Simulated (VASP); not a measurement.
## Sr3Ga: single point with PBE

The system is Sr3Ga.

```
Sr Ga
1.0
     3.79742    0.00000    0.00000
    -1.89871    3.28867    0.00000
     0.00000    0.00000   11.70550
Sr Ga
3 1
Cartesian
  1.8987 1.0962 0.0000
  0.0000 0.0000 8.6909
  0.0000 0.0000 3.0146
  1.8987 1.0962 5.8527
```

The cell comes from a database or a generator and needn't be the stable form of this composition.

The cell isn't the ideal one: Mg replaced by Sr, lengths x 1.178, strained and moved within the space group.

```json
{"Program": "VASP 6.6.1", "Task": "single point", "Functional": "PBE", "Potentials or basis": "VASP PAW PBE potentials, release 64 (Sr_sv, Ga_d)", "Cutoff": "520 eV", "k mesh": "6 × 6 × 2", "Occupations": "gaussian, width 0.1 eV", "Spin": "no spin polarisation"}
```

```yaml
Pressure: 3.5 GPa
Largest_force: 1.352 eV/Å
Band_gap_on_the_k_mesh: none (metal or under the smearing width)
```

Forces on the atoms (eV/Å):
```
Sr   0.000  0.000  0.000
Sr   0.000  0.000 -1.352
Sr   0.000  0.000  1.352
Ga   0.000  0.000  0.000
```

Stress tensor (GPa, compression positive):
```
4.08 0.00 0.00
0.00 4.08 0.00
0.00 0.00 2.30
```

Levels at points of the mesh, in eV from the Fermi level:
```csv
k point,band 17,band 18,band 19,band 20,band 21,band 22,band 23,band 24,band 25,band 26
"(0.00, 0.00, 0.00)",-14.61,-6.62,-3.45,-2.99,-1.22,0.18,1.65,2.35,2.56,2.56
"(0.50, 0.00, 0.00)",-14.59,-4.65,-1.72,-1.02,-0.87,-0.07,0.24,0.35,0.44,1.87
"(0.00, 0.00, 0.50)",-14.61,-6.61,-3.80,-2.02,-1.97,0.30,1.46,2.57,2.61,2.61
"(0.50, 0.00, 0.50)",-14.59,-4.65,-1.67,-1.03,-0.81,-0.45,0.24,0.54,0.55,1.83
```

It took 39 s on 1 thread of Intel(R) Xeon(R) 6975P-C (Granite Rapids) (shared host), peak memory 0.26 GiB.

Caveat: forces of over 1 eV/Å show positions far from the minimum, so gaps and moduli don't describe the material at rest.
